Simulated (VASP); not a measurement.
# HgPd3 in VASP: work function with PBE

Aim: the work function of HgPd3 with PBE.

Program: VASP 6.6.1. These are calculated values, not measurements. Logs are shortened: lines on timing, memory, paths and dates and some standing lists are left out, and cuts for length are marked.

**1. The cell of the first run**

The cell holds a slab with vacuum, 12 atoms: a = 4.016 Å, b = 4.016 Å, c = 25.072 Å, α = 90.00°, β = 90.00°, γ = 90.00°.

**2. Work function, PBE (the (0 0 1) slab of HgPd3, cut from the database cell, not relaxed)**

Input file INCAR:

```
SYSTEM = HgPd3
PREC     = Accurate       ! precision mode
ENCUT    = 520            ! plane-wave cutoff, eV
EDIFF    = 1E-7           ! SCF threshold, eV
ISMEAR   = 0              ! smearing method
SIGMA    = 0.05           ! smearing width, eV
LREAL    = .False.        ! projectors in reciprocal space
LASPH    = .True.         ! aspherical terms in the spheres
NELM     = 80             ! most SCF steps
ALGO     = Fast           ! electronic algorithm
ISIF     = 2              ! what is computed and relaxed
LWAVE    = .False.        ! write WAVECAR
LCHARG   = .True.         ! write CHGCAR
LDIPOL   = .True.       
IDIPOL   = 3            
DIPOL    = 0.5 0.5 0.500
GGA      = PE             ! functional
LELF     = .True.         ! ELF
LVHAR    = .True.       
LVACPOTAV= .True.
```

Input file KPOINTS:

```
regular mesh
0
Gamma
  7 7 1
  0 0 0
```

Input file POSCAR:

```
HgPd3
1.0
    4.0157819200      0.0000000000      0.0000000000
    0.0000000000      4.0157819200      0.0000000000
    0.0000000000      0.0000000000     25.0716861750
Pd Hg
9 3
Direct
    0.5000000000      0.0000000000      0.2991422255
    0.0000000000      0.5000000000      0.2991422255
    0.0000000000      0.0000000000      0.3794853353
    0.0000000000      0.5000000000      0.4598284451
    0.5000000000      0.0000000000      0.4598284451
    0.5000000000      0.5000000000      0.5401715549
    0.5000000000      0.0000000000      0.6205146647
    0.0000000000      0.5000000000      0.6205146647
    0.0000000000      0.0000000000      0.7008577745
    0.5000000000      0.5000000000      0.3794853353
    0.0000000000      0.0000000000      0.5401715549
    0.5000000000      0.5000000000      0.7008577745
```

Potentials or basis: VASP PAW PBE potentials, release 64 (Pd, Hg).

On the command line:

```
$ cat potpaw_PBE.64/Pd/POTCAR potpaw_PBE.64/Hg/POTCAR > POTCAR
$ mpirun -np 1 vasp_std > vasp.out
```

OUTCAR:

```text
SYSTEM = HgPd3
   PREC = Accurate
   ENCUT = 520
   EDIFF = 1E-7
   ISMEAR = 0
   LREAL = .False.
   LASPH = .True.
   NELM = 80
   ISIF = 2
   GGA = PE

 ion  position               nearest neighbor table
   1  0.500  0.000  0.299-   2 2.84   2 2.84   2 2.84   2 2.84  10 2.84  10 2.84   3 2.84   3 2.84

   2  0.000  0.500  0.299-   1 2.84   1 2.84   1 2.84   1 2.84   3 2.84  10 2.84  10 2.84   3 2.84

   3  0.000  0.000  0.379-  10 2.84  10 2.84  10 2.84  10 2.84   2 2.84   1 2.84   1 2.84   2 2.84
                             5 2.84   5 2.84   4 2.84   4 2.84
   4  0.000  0.500  0.460-   5 2.84   5 2.84   5 2.84   5 2.84  11 2.84  11 2.84   6 2.84   6 2.84
                             3 2.84  10 2.84  10 2.84   3 2.84
   5  0.500  0.000  0.460-   4 2.84   4 2.84   4 2.84   4 2.84   6 2.84  11 2.84  11 2.84   6 2.84
                             3 2.84  10 2.84   3 2.84  10 2.84
   6  0.500  0.500  0.540-  11 2.84  11 2.84  11 2.84  11 2.84   5 2.84   4 2.84   4 2.84   5 2.84
                             8 2.84   8 2.84   7 2.84   7 2.84
   7  0.500  0.000  0.621-   8 2.84   8 2.84   8 2.84   8 2.84  12 2.84  12 2.84   9 2.84   9 2.84
                             6 2.84  11 2.84  11 2.84   6 2.84
   8  0.000  0.500  0.621-   7 2.84   7 2.84   7 2.84   7 2.84   9 2.84  12 2.84  12 2.84   9 2.84
                             6 2.84  11 2.84   6 2.84  11 2.84
   9  0.000  0.000  0.701-  12 2.84  12 2.84  12 2.84  12 2.84   8 2.84   7 2.84   7 2.84   8 2.84

  10  0.500  0.500  0.379-   3 2.84   3 2.84   3 2.84   3 2.84   2 2.84   2 2.84   1 2.84   1 2.84
                             4 2.84   5 2.84   4 2.84   5 2.84
  11  0.000  0.000  0.540-   6 2.84   6 2.84   6 2.84   6 2.84   5 2.84   5 2.84   4 2.84   4 2.84
                             7 2.84   8 2.84   7 2.84   8 2.84
  12  0.500  0.500  0.701-   9 2.84   9 2.84   9 2.84   9 2.84   8 2.84   8 2.84   7 2.84   7 2.84

  LATTYP: Found a simple tetragonal cell.
 ALAT       =     4.0157819200
 C/A-ratio  =     6.2432887728

  Lattice vectors:

 A1 = (   4.0157819200,   0.0000000000,   0.0000000000)
 A2 = (   0.0000000000,   4.0157819200,   0.0000000000)
 A3 = (   0.0000000000,   0.0000000000,  25.0716861750)

Analysis of symmetry for initial positions (statically):
=====================================================================
 Subroutine PRICEL returns:
 Original cell was already a primitive cell.

 Routine SETGRP: Setting up the symmetry group for a
 simple tetragonal supercell.

 Subroutine GETGRP returns: Found  8 space group operations
 (whereof  8 operations were pure point group operations)
 out of a pool of 16 trial point group operations.

The static configuration has the point symmetry C_4v.

Analysis of symmetry for dynamics (positions and initial velocities):
=====================================================================
 Subroutine PRICEL returns:
 Original cell was already a primitive cell.

 Routine SETGRP: Setting up the symmetry group for a
 simple tetragonal supercell.

 Subroutine GETGRP returns: Found  8 space group operations
 (whereof  8 operations were pure point group operations)
 out of a pool of 16 trial point group operations.

The dynamic configuration has the point symmetry C_4v.

 Subroutine INISYM returns: Found  8 space group operations
 (whereof  8 operations are pure point group operations),
 and found     1 'primitive' translations

----------------------------------------------------------------------------------------

                                     Primitive cell

  volume of cell :     404.3187

  direct lattice vectors                    reciprocal lattice vectors
     4.015781920  0.000000000  0.000000000     0.249017506  0.000000000  0.000000000
     0.000000000  4.015781920  0.000000000     0.000000000  0.249017506  0.000000000
     0.000000000  0.000000000 25.071686175     0.000000000  0.000000000  0.039885630

  length of vectors
     4.015781920  4.015781920 25.071686175     0.249017506  0.249017506  0.039885630

  position of ions in fractional coordinates (direct lattice)
     0.500000000  0.000000000  0.299142225
     0.000000000  0.500000000  0.299142225
     0.000000000  0.000000000  0.379485335
     0.000000000  0.500000000  0.459828445
     0.500000000  0.000000000  0.459828445
     0.500000000  0.500000000  0.540171555
     0.500000000  0.000000000  0.620514665
     0.000000000  0.500000000  0.620514665
     0.000000000  0.000000000  0.700857775
     0.500000000  0.500000000  0.379485335
     0.000000000  0.000000000  0.540171555
     0.500000000  0.500000000  0.700857775

  ion indices of the primitive-cell ions
   primitive index   ion index
                 1           1
                 2           2
                 3           3
                 4           4
                 5           5
                 6           6
                 7           7
                 8           8
                 9           9
                10          10
                11          11
                12          12

----------------------------------------------------------------------------------------

 KPOINTS: regular mesh

Automatic generation of k-mesh.
 Grid dimensions read from file:
 generate k-points for:    7    7    1

 Generating k-lattice:

  Cartesian coordinates                     Fractional coordinates (reciprocal lattice)
     0.035573929  0.000000000  0.000000000     0.142857143  0.000000000  0.000000000
     0.000000000  0.035573929  0.000000000     0.000000000  0.142857143  0.000000000
     0.000000000  0.000000000  0.039885630     0.000000000  0.000000000  1.000000000

  Length of vectors
     0.035573929  0.035573929  0.039885630

  Shift w.r.t. Gamma in fractional coordinates (k-lattice)
     0.000000000  0.000000000  0.000000000

 Subroutine IBZKPT returns following result:
 ===========================================

 Found     10 irreducible k-points:

 Following reciprocal coordinates:
            Coordinates               Weight
  0.000000  0.000000  0.000000      1.000000
  0.142857  0.000000  0.000000      4.000000
  0.285714  0.000000  0.000000      4.000000
  0.428571  0.000000  0.000000      4.000000
  0.142857  0.142857  0.000000      4.000000
  0.285714  0.142857  0.000000      8.000000
  0.428571  0.142857  0.000000      8.000000
  0.285714  0.285714  0.000000      4.000000
  0.428571  0.285714  0.000000      8.000000
  0.428571  0.428571  0.000000      4.000000
   k-points           NKPTS =     10   k-points in BZ     NKDIM =     10   number of bands    NBANDS=     75
   number of dos      NEDOS =    301   number of ions     NIONS =     12
   total plane-waves  NPLWV = 172800
   dimension x,y,z NGX =    30 NGY =   30 NGZ =  192
   dimension x,y,z NGXF=    60 NGYF=   60 NGZF=  384
   ions per type =               9   3
   NGX,Y,Z   is equivalent  to a cutoff of  12.42, 12.42, 12.73 a.u.
   NGXF,Y,Z  is equivalent  to a cutoff of  24.84, 24.84, 25.46 a.u.
 SYSTEM =  HgPd3
   PREC   = accura    normal or accurate (medium, high low for compatibility)
   ISTART =      0    job   : 0-new  1-cont  2-samecut
   ICHARG =      2    charge: 1-file 2-atom 10-const
   ISPIN  =      1    spin polarized calculation?
   LNONCOLLINEAR =      F non collinear calculations
   LSORBIT =      F    spin-orbit coupling
   LASPH  =      T    aspherical Exc in radial PAW
   ENCUT  =  520.0 eV  38.22 Ry    6.18 a.u.   7.47  7.47 46.62*2*pi/ulx,y,z
   NELM   =     80;   NELMIN=  2; NELMDL= -5     # of ELM steps
   EDIFF  = 0.1E-06   stopping-criterion for ELM
   LREAL  =      F    real-space projection
   EDIFFG = 0.1E-05   stopping-criterion for IOM
   NSW    =      0    number of steps for IOM
   IBRION =     -1    ionic relax: 0-MD 1-quasi-New 2-CG
   NFREE  =      0    steps in history (QN), initial steepest desc. (CG)
   ISIF   =      2    stress and relaxation
   ISYM   =      2    0-nonsym 1-usesym 2-fastsym
   POTIM  = 0.5000    time-step for ionic-motion
   TEBEG  =    0.0;   TEEND  =   0.0 temperature during run
   PSTRESS=    0.0 pullay stress
   NELECT =     126.0000    total number of electrons
   NUPDOWN=      -1.0000    fix difference up-down
   EMIN   =  10.00;   EMAX   =-10.00  energy-range for DOS
   EFERMI =   0.00;   METHOD = LEGACY
   ISMEAR =     0;   SIGMA  =   0.05  broadening in eV -4-tet -1-fermi 0-gaus
   EFERMI_NEDOS =   21; number of points for ismear=-14 and -15
   IALGO  =     68    algorithm
   IMIX   =      4    mixing-type and parameters
     AMIX     =   0.40;   BMIX     =  1.00
     AMIX_MAG =   1.60;   BMIX_MAG =  1.00
  volume/ion in A,a.u.               =      33.69       227.37
  Fermi-wavevector in a.u.,A,eV,Ry     =   1.109917  2.097439 16.761225  1.231915
  Thomas-Fermi vector in A             =   2.246462
   LORBIT       =      0    0 simple, 1 ext, 2 COOP (PROOUT), +10 PAW based schemes
   GGA     = PE    functional components
   LHFCALC =     F    Hartree Fock is set to
   AEXX    =    0.0000 exact exchange contribution
   IVDW    =     0    specifies the selected vdW correction
   LEPSILON=     F    determine dielectric tensor
   LRPA    =     F    only Hartree local field effects (RPA)
 non-spin polarized calculation
 RMM-DIIS sequential band-by-band and
 Gauss-broadening in eV      SIGMA  =   0.05
  energy-cutoff  :      520.00
  volume of cell :      404.32
 maximum number of plane-waves:     10973
 NGX is ok and might be reduce to    30
   NGX = 15   NGY = 15   NGZ = 93

 dipolmoment           0.000000      0.000000      0.008674 electrons x Angstroem

 number of electron     125.9999955 magnetization

 dipolmoment           0.000000      0.000000     -0.033550 electrons x Angstroem

 Free energy of the ion-electron system (eV)
  ---------------------------------------------------
  ext. energy  EPLUGINS =         0.00000000
  ---------------------------------------------------
  free energy    TOTEN  =       -46.48591316 eV

  energy without entropy =      -46.46869464  energy(sigma->0) =      -46.47730390

 E-fermi :   1.1707     XC(G=0):  -6.8208

 val. band max:        1.1631696192   @ k =   0.2857   0.0000   0.0000
 cond. band min:       1.2138336978   @ k =   0.1429   0.0000   0.0000
 fundamental gap:      0.0506640786
 Fermi energy:         1.1706566758

 k-point     1 :       0.0000    0.0000    0.0000
  band No.  band energies     occupation
      1      -6.7844      2.00000
      2      -6.2580      2.00000
      3      -6.2519      2.00000
      4      -6.0542      2.00000
      5      -6.0305      2.00000
      6      -5.9907      2.00000
[... 67 lines left out ...]
     74       7.1080      0.00000
     75       7.1082      0.00000

 k-point     2 :       0.1429    0.0000    0.0000
  band No.  band energies     occupation
      1      -6.5709      2.00000
      2      -6.1809      2.00000
      3      -6.0938      2.00000
      4      -5.9871      2.00000
      5      -5.9389      2.00000
      6      -5.9359      2.00000
[... 616 lines left out ...]
 k-point    10 :       0.4286    0.4286    0.0000
  band No.  band energies     occupation
      1      -6.1173      2.00000
      2      -6.0497      2.00000
      3      -6.0399      2.00000
      4      -6.0187      2.00000
      5      -5.8099      2.00000
      6      -5.8047      2.00000
[... 67 lines left out ...]
     74       5.4037      0.00000
     75       6.1121      0.00000

------------------------ aborting loop because EDIFF is reached ----------------------------------------

  FORCE on cell =-STRESS in cart. coord.  units (eV):
  Direction    XX          YY          ZZ          XY          YZ          ZX
  --------------------------------------------------------------------------------------
  -------------------------------------------------------------------------------------
  Total       -0.6477858     -0.6477858      2.2637904      0.0000000      0.0000000      0.0000000
  in kB       -2.5669549     -2.5669549      8.9706316      0.0000000      0.0000000      0.0000000
  external PRESSURE =       1.2789073 kB  Pullay stress =       0.0000000 kB

 VOLUME and BASIS-vectors are now :
 -----------------------------------------------------------------------------
  energy-cutoff  :      520.00
  volume of cell :      404.32
      direct lattice vectors                 reciprocal lattice vectors
     4.015781920  0.000000000  0.000000000     0.249017506  0.000000000  0.000000000
     0.000000000  4.015781920  0.000000000     0.000000000  0.249017506  0.000000000
     0.000000000  0.000000000 25.071686175     0.000000000  0.000000000  0.039885630

 POSITION                                       TOTAL-FORCE (eV/Angst)
 -----------------------------------------------------------------------------------
      2.00789      0.00000      7.50000         0.000000      0.000000     -0.001011
      0.00000      2.00789      7.50000        -0.000000     -0.000000     -0.001011
      0.00000      0.00000      9.51434        -0.000000     -0.000000     -0.111836
      0.00000      2.00789     11.52867         0.000000     -0.000000      0.042739
      2.00789      0.00000     11.52867         0.000000      0.000000      0.042739
      2.00789      2.00789     13.54301         0.000000     -0.000000     -0.047100
      2.00789      0.00000     15.55735         0.000000      0.000000      0.093197
      0.00000      2.00789     15.55735         0.000000     -0.000000      0.093197
      0.00000      0.00000     17.57169        -0.000000      0.000000     -0.385146
      2.00789      2.00789      9.51434         0.000000      0.000000     -0.264603
      0.00000      0.00000     13.54301        -0.000000      0.000000     -0.007390
      2.00789      2.00789     17.57169         0.000000      0.000000      0.546224
 -----------------------------------------------------------------------------------
    total drift:                                0.000000     -0.000000      0.000298

  FREE ENERGIE OF THE ION-ELECTRON SYSTEM (eV)
  ---------------------------------------------------
  free  energy   TOTEN  =       -46.4859131582 eV

  energy  without entropy=      -46.4686946397  energy(sigma->0) =      -46.47730390

 vacuum level on the upper side and lower side of the slab         5.831         6.207
```

Wall time 7.7 min (1 thread of Intel Xeon 6975P-C (Granite Rapids), shared host); peak memory 0.54 GiB.

Results:

```yaml
Free_energy: -46.4859 eV
Largest_force: 0.546 eV/Å
Band_gap_on_the_k_mesh: none (metal or under the smearing width)
Work_function_of_the_upper_face: 4.66 eV
Work_function_of_the_lower_face: 5.04 eV
```

Forces on the atoms (eV/Å):
```
Pd   0.000  0.000 -0.001
Pd   0.000  0.000 -0.001
Pd   0.000  0.000 -0.112
Pd   0.000  0.000  0.043
Pd   0.000  0.000  0.043
Pd   0.000  0.000 -0.047
Pd   0.000  0.000  0.093
Pd   0.000  0.000  0.093
Pd   0.000  0.000 -0.385
Hg   0.000  0.000 -0.265
Hg   0.000  0.000 -0.007
Hg   0.000  0.000  0.546
```

Levels at points of the mesh, in eV from the Fermi level:
```tsv
k point	band 60	band 61	band 62	band 63	band 64	band 65	band 66	band 67
(0.00, 0.00, 0.00)	-0.22	-0.22	-0.11	0.26	0.26	0.61	1.04	2.08
```

Spin-orbit coupling is left out, which matters for the levels of Hg.
